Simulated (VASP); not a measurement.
# SrC2: Sr into a neighbouring Sr vacancy, part 2 of 2

Wanted: the minimum-energy path in SrC2 for this move: Sr into a neighbouring Sr vacancy. The start is a cell from a database of measured crystal structures.

VASP 6.6.1; LDA; plane waves and PAW (Sr_sv, C).

So far. Step 4 (Relax the start): The run ended after 46 ionic steps, 0.201 eV below its first step, once the forces on the free atoms met EDIFFG = -0.05. Step 5 (Relax the end): The run ended after 47 ionic steps, 0.493 eV below its first step, once the forces on the free atoms met EDIFFG = -0.05.

### Step 6. Nudged elastic band

Images on a straight line between the ends relax across the path, while springs keep them spaced along it.

INCAR

```
SYSTEM = Sr7C16
PREC = Normal
ENCUT = 400
EDIFF = 1E-05
NELM = 120
ISMEAR = 0
SIGMA = 0.05
LREAL = Auto
ALGO = Fast
GGA = CA
NBANDS = 90
LWAVE = .FALSE.
LCHARG = .FALSE.
IMAGES = 3
SPRING = -5
IBRION = 1
POTIM = 0.3
NSW = 60
EDIFFG = -0.05
ISYM = 0
ISIF = 0
```

POSCAR

```
Sr7C16
1.0
   -3.9971665446      3.9971665446      6.6916484964
    3.9971665446     -3.9971665446      6.6916484964
    3.9971665446      3.9971665446     -6.6916484964
Sr C
7 16
Direct
    0.9993471713      0.9993901865      0.4990210508
    0.9992000452      0.5002920719      0.9994232224
    0.0000127348      0.4997587439      0.4995864717
    0.4998906862      0.9998504025      0.9998767836
    0.4998482677      0.9997361264      0.4995611064
    0.5004688280      0.4989134792      0.9994200317
    0.4997383976      0.4997482343      0.5001409772
    0.2948458034      0.2938409933      0.9998333576
    0.3029596635      0.3027027329      0.5121927436
    0.3049336627      0.7894058028      0.0001528348
    0.2961851498      0.7969595263      0.4996352534
    0.7903861101      0.3035217624      0.9998580522
    0.7955296977      0.2962110327      0.4982852198
    0.7958194146      0.8001576527      0.9994917561
    0.7902376888      0.7898580348      0.4863032078
    0.1983200640      0.2015274709      0.9987882599
    0.2097920295      0.2099284238      0.5135998995
    0.2113131541      0.6949471028      0.9993972583
    0.2030593897      0.7028784319      0.4996360520
    0.6958376475      0.2102013802      0.9993535946
    0.7036303461      0.2036745520      0.5010451167
    0.7048710596      0.7030142769      0.9991798228
    0.6961130512      0.6963418743      0.4860260505
```

KPOINTS

```
Automatic mesh
0
Gamma
2 2 2
0 0 0
```

00/POSCAR

```
Sr7C16
1.0
   -3.9971665446      3.9971665446      6.6916484964
    3.9971665446     -3.9971665446      6.6916484964
    3.9971665446      3.9971665446     -6.6916484964
Sr C
7 16
Direct
    0.9993471713      0.9993901865      0.4990210508
    0.9992000452      0.5002920719      0.9994232224
    0.0000127348      0.4997587439      0.4995864717
    0.4998906862      0.9998504025      0.9998767836
    0.4998482677      0.9997361264      0.4995611064
    0.5004688280      0.4989134792      0.9994200317
    0.4997383976      0.4997482343      0.5001409772
    0.2948458034      0.2938409933      0.9998333576
    0.3029596635      0.3027027329      0.5121927436
    0.3049336627      0.7894058028      0.0001528348
    0.2961851498      0.7969595263      0.4996352534
    0.7903861101      0.3035217624      0.9998580522
    0.7955296977      0.2962110327      0.4982852198
    0.7958194146      0.8001576527      0.9994917561
    0.7902376888      0.7898580348      0.4863032078
    0.1983200640      0.2015274709      0.9987882599
    0.2097920295      0.2099284238      0.5135998995
    0.2113131541      0.6949471028      0.9993972583
    0.2030593897      0.7028784319      0.4996360520
    0.6958376475      0.2102013802      0.9993535946
    0.7036303461      0.2036745520      0.5010451167
    0.7048710596      0.7030142769      0.9991798228
    0.6961130512      0.6963418743      0.4860260505
```

01/POSCAR

```
Sr7C16
1.0
   -3.9971665446      3.9971665446      6.6916484964
    3.9971665446     -3.9971665446      6.6916484964
    3.9971665446      3.9971665446     -6.6916484964
Sr C
7 16
Direct
    0.9994150391      0.9995995928      0.3744264862
    0.9993496752      0.5001222671      0.9997934990
   -0.0003585919      0.4997997855      0.4996721670
    0.4998283820      0.9997374314      1.0000149035
    0.4994615932      0.9997601158      0.4996946308
    0.5001928650      0.4991478892      0.9996669602
    0.4999038103      0.4997400166      0.5003915714
    0.2970477996      0.2964677432      1.0037120903
    0.3013145771      0.3004991234      0.5094865211
    0.3030373704      0.7910415396      0.0003646515
    0.2980999657      0.7947978509      0.4997063336
    0.7917617016      0.3018276473      1.0001196836
    0.7940143058      0.2980003418      0.4988374844
    0.7943085656      0.7976492374      0.9964365218
    0.7918132913      0.7922583909      0.4895940188
    0.2014294612      0.2037182806      1.0030251740
    0.2065527806      0.2080564496      0.5097409994
    0.2087864207      0.6970293758      0.9993897361
    0.2049385705      0.7008613402      0.4998581964
    0.6972324928      0.2083067519      0.9994055286
    0.7018205978      0.2051669930      0.5010459407
    0.7028223398      0.7012834084      0.9962596151
    0.6983724598      0.6984421803      0.4898261984
```

02/POSCAR

```
Sr7C16
1.0
   -3.9971665446      3.9971665446      6.6916484964
    3.9971665446     -3.9971665446      6.6916484964
    3.9971665446      3.9971665446     -6.6916484964
Sr C
7 16
Direct
    0.9994829069      0.9998089990      0.2498319216
    0.9994993053      0.4999524622      1.0001637756
   -0.0007299186      0.4998408270      0.4997578624
    0.4997660778      0.9996244604      1.0001530235
    0.4990749186      0.9997841052      0.4998281551
    0.4999169021      0.4993822992      0.9999138888
    0.5000692230      0.4997317988      0.5006421656
    0.2992497958      0.2990944930      1.0075908231
    0.2996694907      0.2982955139      0.5067802986
    0.3011410781      0.7926772764      0.0005764682
    0.3000147816      0.7926361756      0.4997774138
    0.7931372932      0.3001335322      1.0003813150
    0.7924989140      0.2997896510      0.4993897489
    0.7927977166      0.7951408220      0.9933812875
    0.7933888938      0.7946587470      0.4928848298
    0.2045388583      0.2059090904      1.0072620882
    0.2033135318      0.2061844753      0.5058820992
    0.2062596873      0.6991116488      0.9993822138
    0.2068177512      0.6988442486      0.5000803407
    0.6986273380      0.2064121236      0.9994574625
    0.7000108496      0.2066594339      0.5010467648
    0.7007736201      0.6995525398      0.9933394074
    0.7006318685      0.7005424864      0.4936263464
```

03/POSCAR

```
Sr7C16
1.0
   -3.9971665446      3.9971665446      6.6916484964
    3.9971665446     -3.9971665446      6.6916484964
    3.9971665446      3.9971665446     -6.6916484964
Sr C
7 16
Direct
    0.9995507747      1.0000184052      0.1252373570
    0.9996489354      0.4997826574      1.0005340522
   -0.0011012454      0.4998818686      0.4998435578
    0.4997037735      0.9995114893      1.0002911435
    0.4986882441      0.9998080946      0.4999616794
    0.4996409392      0.4996167093      1.0001608174
    0.5002346357      0.4997235810      0.5008927598
    0.3014517921      0.3017212429      1.0114695558
    0.2980244043      0.2960919044      0.5040740760
    0.2992447858      0.7943130133      0.0007882849
    0.3019295974      0.7904745002      0.4998484941
    0.7945128847      0.2984394172      1.0006429464
    0.7909835222      0.3015789601      0.4999420134
    0.7912868677      0.7926324067      0.9903260532
    0.7949644963      0.7970591032      0.4961756407
    0.2076482555      0.2080999001      1.0114990023
    0.2000742829      0.2043125010      0.5020231991
    0.2037329539      0.7011939218      0.9993746916
    0.2086969320      0.6968271570      0.5003024850
    0.7000221833      0.2045174953      0.9995093964
    0.6982011014      0.2081518748      0.5010475888
    0.6987249004      0.6978216713      0.9904191997
    0.7028912772      0.7026427924      0.4974264944
```

04/POSCAR

```
Sr7C16
1.0
   -3.9971665446      3.9971665446      6.6916484964
    3.9971665446     -3.9971665446      6.6916484964
    3.9971665446      3.9971665446     -6.6916484964
Sr C
7 16
Direct
    0.9996186425      1.0002278115      0.0006427924
    0.9997985654      0.4996128525      1.0009043288
   -0.0014725721      0.4999229102      0.4999292531
    0.4996414693      0.9993985182      1.0004292634
    0.4983015696      0.9998320840      0.5000952038
    0.4993649762      0.4998511193      1.0004077459
    0.5004000484      0.4997153633      0.5011433540
    0.3036537883      0.3043479928      1.0153482885
    0.2963793179      0.2938882949      0.5013678535
    0.2973484935      0.7959487501      0.0010001016
    0.3038444133      0.7883128248      0.4999195743
    0.7958884762      0.2967453021      1.0009045778
    0.7894681303      0.3033682693      0.5004942780
    0.7897760187      0.7901239914      0.9872708189
    0.7965400988      0.7994594593      0.4994664517
    0.2107576526      0.2102907098      1.0157359165
    0.1968350340      0.2024405268      0.4981642990
    0.2012062205      0.7032761948      0.9993671694
    0.2105761127      0.6948100653      0.5005246294
    0.7014170286      0.2026228670      0.9995613304
    0.6963913531      0.2096443158      0.5010484128
    0.6966761806      0.6960908028      0.9874989920
    0.7051506858      0.7047430984      0.5012266423
```

Potentials, in the order of the species: Sr_sv and C (LDA family, release 64).

On the command line:

```bash
mpirun -np 3 vasp_std
```

Wall time 2.4 h (3 MPI ranks of AMD EPYC 7R43, shared host); peak memory 0.87 GiB.

The band used up its steps before its forces met the threshold, so no barrier is taken from it.

### Step 7. Results

```yaml
result: none
```

What this shows: The session ends without its result: «nudged elastic band» used up its steps.

[Lines on the potential files, build, host, timing and source positions are cut from VASP's logs without a mark.]

[Logs are printed without paths, hosts, clocks, repeated set-up lines and the standing remarks that a program may print on its own settings, such as how far it seeks lower states.]

[Hosts, paths, dates, database ids (printed as entryN), source tags and the programs' standing remarks are cut or masked in the printed files.]

[Runs that stopped without an error message from VASP are left out.]
